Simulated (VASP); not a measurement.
# LiSi15C15 (a cell with a defect) in VASP: further runs

The runs below take LiSi15C15 (a cell with a defect) through single point, with PBE, LDA.

All numbers are computed with VASP 6.6.1; they aren't measurements. Logs are shortened: lines on timing, memory, paths and dates and some standing lists are left out, and cuts for length are marked.

## (1) The cell of the first run

The cell holds a defect, 31 atoms: a = 6.188 Å, b = 6.188 Å, c = 10.129 Å, α = 90.00°, β = 90.00°, γ = 120.00°.

## (2) Single point, PBE

INCAR reads:

```
PREC = Accurate ; ENCUT = 650
EDIFF = 1E-6 ; ISMEAR = -1
SIGMA = 0.01 ; LREAL = Auto
LASPH = True ; NELM = 120
ALGO = Normal ; ISIF = 2
LWAVE = False ; LCHARG = False
GGA = PE ; NBANDS = 82
NELECT = 124.0 ; GGA_COMPAT = False
```

KPOINTS reads:

```
Automatic mesh
0
Gamma
  1 1 1
```

POSCAR reads:

```
LiSi15C15
1.0
    6.1879230256      0.0000000581      0.0000000000
   -3.0939615631      5.3588985078      0.0000000000
    0.0000000000      0.0000000000     10.1287833594
Si Li C
15 1 15
Direct
    0.3330564517      0.1663648074      0.9356666599
    0.0067065893     -0.0078364673      0.6786984221
   -0.0016325176      0.0073887992      0.1901620999
    0.3347381568      0.6648447145      0.9373847974
    0.1563050055      0.8268477251      0.4455164345
    0.0052147727      0.4972989126      0.6841361977
   -0.0001756003      0.4974080690      0.1913847681
    0.8371994617      0.1653256242      0.9372983658
    0.6748192808      0.3472482662      0.4383724391
    0.5051245930     -0.0001448971      0.6882309368
    0.4942846539      0.0043846733      0.1887269184
    0.8381981882      0.6672471328      0.9365187218
    0.5976321719      0.7957488781      0.4291308293
    0.5098127143      0.5054539286      0.6852783383
    0.4876202018      0.4929527043      0.1869635098
    0.1650887802      0.3137989756      0.4444541325
    0.3401918838      0.1681780788      0.7477158798
    0.1607902294      0.3326244119      0.2439970676
   -0.0004116090     -0.0028162253      0.0009174784
    0.3390336051      0.6658335233      0.7502443842
    0.1590772923      0.8370435691      0.2542423782
   -0.0037691486      0.5054521137      0.5041388647
    0.0006855846      0.5006072360      0.0008836726
    0.8397043908      0.1608578908      0.7476209362
    0.6636513801      0.3374700155      0.2504428507
    0.5004125247      0.0098301434      0.5026523039
    0.4995014611      0.0005269116      0.0002587636
    0.8426402643      0.6656483843      0.7509196519
    0.6563718985      0.8320464395      0.2480379715
    0.5271585499      0.5165138825      0.5056866076
    0.5039407379      0.5007240206     -0.0015470033
```

Potentials or basis: VASP PAW PBE potentials, release 64 (Si, Li_sv, C).

Command:

```console
$ cat potpaw_PBE.64/Si/POTCAR potpaw_PBE.64/Li_sv/POTCAR potpaw_PBE.64/C/POTCAR > POTCAR
$ mpirun -np 1 vasp_gam > vasp.out
```

OUTCAR:

```text
PREC = Accurate
   ENCUT = 650
   EDIFF = 1E-6
   ISMEAR = -1
   LREAL = Auto
   LASPH = True
   NELM = 120
   ISIF = 2
   GGA = PE
   NELECT = 124.0

 ion  position               nearest neighbor table
   1  0.333  0.166  0.936-  27 1.90  31 1.90  17 1.90  19 1.91   8 3.07  12 3.08   4 3.08  15 3.09
                            11 3.09  10 3.09   4 3.11  12 3.11  14 3.12   8 3.12   2 3.14   3 3.14
   2  0.007  0.992  0.679-  28 1.90  17 1.92  24 1.93   5 2.90  14 3.04   6 3.06  10 3.06  10 3.13
                             6 3.13   1 3.14  12 3.14  14 3.15
   3  0.998  0.007  0.190-  18 1.83  21 1.89  19 1.92  29 1.92  15 3.02   7 3.03  11 3.08   8 3.08
                            11 3.11   1 3.14
   4  0.335  0.665  0.937-  31 1.89  20 1.90  23 1.90  27 1.91  15 3.07   1 3.08  12 3.08   8 3.08
                            10 3.10   8 3.10  12 3.11   1 3.11   6 3.11  14 3.12  11 3.13   7 3.14
   5  0.156  0.827  0.446-  22 1.82  26 1.93  21 1.94  13 2.84   2 2.90   9 2.97   6 2.99  10 3.09
                             7 3.12
   6  0.005  0.497  0.684-  22 1.83  28 1.90  20 1.91  24 1.91   5 2.99   9 3.06   2 3.06  10 3.09
                            14 3.09  14 3.10  10 3.10   4 3.11   8 3.12  12 3.13   2 3.13
   7  1.000  0.497  0.191-  18 1.83  25 1.90  21 1.93  23 1.93   3 3.03  15 3.03   9 3.05  11 3.09
                            11 3.10   5 3.12   8 3.13  12 3.13   4 3.14
   8  0.837  0.165  0.937-  19 1.88  23 1.91  27 1.92  24 1.92   1 3.07   3 3.08   4 3.08  12 3.09
                            10 3.09  12 3.10   4 3.10   6 3.12   1 3.12   7 3.13  11 3.14
   9  0.675  0.347  0.438-  30 1.83  22 1.85  25 1.90  26 1.92   5 2.97  14 3.04  13 3.04   7 3.05
                             6 3.06  15 3.11  11 3.13  10 3.14
  10  0.505  1.000  0.688-  26 1.88  17 1.88  24 1.89  20 1.90   2 3.06  14 3.07   6 3.09   8 3.09
                            13 3.09   5 3.09   1 3.09   4 3.10   6 3.10  14 3.11   2 3.13   9 3.14
  11  0.494  0.004  0.189-  29 1.89  25 1.89  27 1.91  21 1.91  13 2.97  15 3.04   3 3.08   7 3.09
                             1 3.09   7 3.10   3 3.11   9 3.13   4 3.13   8 3.14  15 3.14
  12  0.838  0.667  0.937-  28 1.88  23 1.88  19 1.88  31 1.90   1 3.08   4 3.08   8 3.09  14 3.09
                             8 3.10   4 3.11   1 3.11   6 3.13   7 3.13   2 3.14
  13  0.598  0.796  0.429-  30 1.74  29 1.86  26 1.86   5 2.84  16 2.85  15 2.95  11 2.97   9 3.04
                            14 3.05  10 3.09
  14  0.510  0.505  0.685-  30 1.82  20 1.89  28 1.90  17 1.91   9 3.04   2 3.04  13 3.05  10 3.07
                             6 3.09  12 3.09   6 3.10  10 3.11   4 3.12   1 3.12   2 3.15
  15  0.488  0.493  0.187-  18 1.84  25 1.89  31 1.91  29 1.92  13 2.95   3 3.02   7 3.03  11 3.04
                             4 3.07   1 3.09   9 3.11  11 3.14
  16  0.165  0.314  0.444-  22 2.03  18 2.03  30 2.04  13 2.85
  17  0.340  0.168  0.748-  10 1.88   1 1.90  14 1.91   2 1.92
  18  0.161  0.333  0.244-   7 1.83   3 1.83  15 1.84  16 2.03
  19  1.000  0.997  0.001-  12 1.88   8 1.88   1 1.91   3 1.92
  20  0.339  0.666  0.750-  14 1.89   4 1.90  10 1.90   6 1.91
  21  0.159  0.837  0.254-   3 1.89  11 1.91   7 1.93   5 1.94
[... 8 lines left out ...]
  30  0.527  0.517  0.506-  13 1.74  14 1.82   9 1.83  16 2.04
  31  0.504  0.501  0.998-   4 1.89  12 1.90   1 1.90  15 1.91

  LATTYP: Found a hexagonal cell.
 ALAT       =     6.1879230256
[... 187 lines left out ...]
     AMIX     =   0.40;   BMIX     =  1.00
     AMIX_MAG =   1.60;   BMIX_MAG =  1.00
  volume/ion in A,a.u.               =      10.83        73.12
  Fermi-wavevector in a.u.,A,eV,Ry     =   1.174418  2.219329 18.765950  1.379258
  Thomas-Fermi vector in A             =   2.310816
   LORBIT       =      0    0 simple, 1 ext, 2 COOP (PROOUT), +10 PAW based schemes
   GGA     = PE    functional components
   LHFCALC =     F    Hartree Fock is set to
   AEXX    =    0.0000 exact exchange contribution
   IVDW    =     0    specifies the selected vdW correction
   LEPSILON=     F    determine dielectric tensor
   LRPA    =     F    only Hartree local field effects (RPA)
 non-spin polarized calculation
  energy-cutoff  :      650.00
  volume of cell :      335.88
 maximum number of plane-waves:      6307
 NGX is ok and might be reduce to    50
   NGX = 25   NGY = 25   NGZ = 43

 number of electron     124.0000005 magnetization

 Free energy of the ion-electron system (eV)
  ---------------------------------------------------
  ext. energy  EPLUGINS =         0.00000000
  ---------------------------------------------------
  free energy    TOTEN  =      -199.27376361 eV

  energy without entropy =     -199.27376361  energy(sigma->0) =     -199.27376361

 E-fermi :   8.4265     XC(G=0): -11.0389

 val. band max:        8.1127221527   @ k =   0.0000   0.0000   0.0000
 cond. band min:       9.6073490510   @ k =   0.0000   0.0000   0.0000
 fundamental gap:      1.4946268983
 Fermi energy:         8.4265050608

 k-point     1 :       0.0000    0.0000    0.0000
  band No.  band energies     occupation
      1     -35.7667      2.00000
      2      -7.7145      2.00000
      3      -6.5739      2.00000
      4      -6.3274      2.00000
      5      -4.4673      2.00000
      6      -4.3738      2.00000
[... 66 lines left out ...]
     73      11.7705      0.00000
     74      12.2419      0.00000
 [bands above 74 left out]

------------------------ aborting loop because EDIFF is reached ----------------------------------------

  FORCE on cell =-STRESS in cart. coord.  units (eV):
  Direction    XX          YY          ZZ          XY          YZ          ZX
  --------------------------------------------------------------------------------------
  -------------------------------------------------------------------------------------
  Total       28.2640433     21.0083553     -0.0003799     -0.0876587      1.3831846      3.3748345
  in kB      134.8239829    100.2131967     -0.0018123     -0.4181459      6.5980106     16.0984974
  external PRESSURE =      78.3451224 kB  Pullay stress =       0.0000000 kB

 VOLUME and BASIS-vectors are now :
 -----------------------------------------------------------------------------
  energy-cutoff  :      650.00
  volume of cell :      335.88
      direct lattice vectors                 reciprocal lattice vectors
     6.187923026  0.000000058  0.000000000     0.161605112  0.093302757  0.000000000
    -3.093961563  5.358898508  0.000000000    -0.000000002  0.186605511  0.000000000
     0.000000000  0.000000000 10.128783359     0.000000000  0.000000000  0.098728541

 POSITION                                       TOTAL-FORCE (eV/Angst)
 -----------------------------------------------------------------------------------
      1.54620      0.89153      9.47716         0.006920      0.021803      0.576929
     -3.02822      5.31690      6.87439        -0.094329      0.668028      1.427877
      6.15496      0.03960      1.92611        -0.029369      0.447075      0.607286
      0.01433      3.56284      9.49457        -0.056667      0.082932      0.520574
     -1.59103      4.43099      4.51254         0.787950     -0.163703     -0.533765
     -1.50636      2.66497      6.92947        -0.024457     -0.156336      0.252722
[... 23 lines left out ...]
      1.66394      2.76795      5.12199         0.246676     -0.039887      0.009637
      1.56913      2.68333     10.11311        -0.061755      0.006281     -0.537431
 -----------------------------------------------------------------------------------
    total drift:                                0.005916     -0.005363     -0.009685

  FREE ENERGIE OF THE ION-ELECTRON SYSTEM (eV)
  ---------------------------------------------------
  free  energy   TOTEN  =      -199.2737636057 eV

  energy  without entropy=     -199.2737636057  energy(sigma->0) =     -199.27376361
```

stdout:

```text
POSCAR found type information on POSCAR SiLiC
 POSCAR found :  3 types and      31 ions
 scaLAPACK will be used
 LDA part: xc-table for (Slater+PW92), standard interpolation
 POSCAR, INCAR and KPOINTS ok, starting setup
 FFT: planning ... GRIDC
 FFT: planning ... GRID_SOFT
 FFT: planning ... GRID
 WAVECAR not read
 entering main loop
 the old and the new charge density differ
 old charge density:   123.00000 new  124.00000
    0.361E+01
```

It took 1.7 min on 1 thread of Intel Xeon 8481C, shared host; peak memory 0.5 GiB.

What came out:

```yaml
Free_energy: -199.2738 eV
Largest_force: 2.181 eV/Å
```

Forces on the atoms (eV/Å):
```
Si   0.007  0.022  0.577
Si  -0.094  0.668  1.428
Si  -0.029  0.447  0.607
Si  -0.057  0.083  0.521
Si   0.788 -0.164 -0.534
Si  -0.024 -0.156  0.253
Si   0.127 -0.132  0.528
Si  -0.125 -0.071  0.522
Si   0.275 -0.187  0.108
Si   0.161  0.044  0.651
Si  -0.053  0.015  0.601
Si  -0.209  0.123  0.528
Si   0.691  0.868 -0.097
Si   0.070 -0.265  0.601
Si  -0.443 -0.138  0.615
Li  -0.202  0.233 -0.234
C   -0.064 -0.062 -0.318
C    0.386 -0.479 -2.093
C   -0.010 -0.046 -0.348
C   -0.166  0.230 -0.466
C    0.004 -0.061 -0.188
C   -1.120  0.385  0.327
C    0.172  0.096 -0.591
C   -0.141 -0.055 -0.499
C    0.267 -0.126 -0.302
C   -0.193 -1.059 -0.644
C    0.031 -0.066 -0.334
C   -0.083  0.070 -0.607
C   -0.150 -0.184 -0.085
C    0.247 -0.040  0.010
C   -0.062  0.006 -0.537
```

Caveat: the k points lie up to 1.17 Å⁻¹ apart, too coarse for converged energies, forces and pressures; the cell carries a net charge on a neutralising background, which shifts energy and pressure; the cell is charged against a uniform background, so pressure and absolute levels hang on convention.

## (3) Single point, LDA

INCAR reads:

```
SYSTEM = LiSi15C15
  PREC = Accurate
  ENCUT = 650
  EDIFF = 1E-6
  ISMEAR = -1
  SIGMA = 0.01
  LREAL = Auto
  LASPH = .TRUE.
  NELM = 120
  ALGO = Normal
  ISIF = 2
  LWAVE = .FALSE.
  LCHARG = .FALSE.
  GGA = CA
  NBANDS = 82
  NELECT = 124.0
  GGA_COMPAT = .FALSE.
```

KPOINTS reads:

```
Automatic mesh
0
Gamma
  1 1 1
  0.25 0.25 0.25
```

POSCAR is that of step 2.

Potentials or basis: VASP PAW LDA potentials, release 64 (Si, Li_sv, C).

Command:

```console
$ cat potpaw_LDA.64/Si/POTCAR potpaw_LDA.64/Li_sv/POTCAR potpaw_LDA.64/C/POTCAR > POTCAR
$ mpirun -np 1 vasp_std > vasp.out
```

Wall time 8.4 min (1 thread of Intel Xeon (Emerald Rapids), shared host); peak memory 0.46 GiB.

It converged, with:

- Free energy: -243.7742 eV
- Largest force: 0.474 eV/Å

Forces on the atoms (eV/Å):
```
Si  -0.081  0.072  0.098
Si   0.252 -0.022  0.095
Si  -0.060  0.090  0.017
Si  -0.068  0.051  0.001
Si   0.251 -0.111  0.148
Si   0.044 -0.018 -0.095
Si  -0.072  0.049 -0.055
Si  -0.068  0.032  0.007
Si   0.374 -0.291  0.014
Si   0.067 -0.044 -0.147
Si  -0.113  0.119 -0.023
Si  -0.159  0.030 -0.044
Si  -0.089  0.348 -0.093
Si   0.042 -0.093  0.190
Si  -0.145 -0.063  0.018
Li  -0.125  0.044 -0.086
C   -0.134  0.023  0.062
C    0.288 -0.112 -0.121
C    0.058 -0.058 -0.009
C   -0.140  0.082  0.009
C    0.048 -0.116 -0.039
C   -0.271  0.376 -0.049
C    0.031  0.003 -0.075
C   -0.080  0.220 -0.096
C    0.109 -0.112 -0.051
C   -0.041 -0.143 -0.117
C    0.097 -0.051  0.036
C   -0.218  0.003  0.077
C    0.198 -0.026  0.108
C   -0.019 -0.258  0.176
C    0.026 -0.025  0.042
```

Levels at points of the mesh, in eV from the Fermi level:
```
           k point  band 58  band 59  band 60  band 61  band 62  band 63  band 64  band 65  band 66  band 67
(0.25, 0.25, 0.25)    -1.84    -1.59    -0.99    -0.73    -0.38     1.45     2.14     2.87     3.10     3.31
```

Caveat: the k points lie up to 0.59 Å⁻¹ apart; the cell carries a net charge on a neutralising background, which shifts energy and pressure; the cell is charged against a uniform background, so pressure and absolute levels hang on convention.
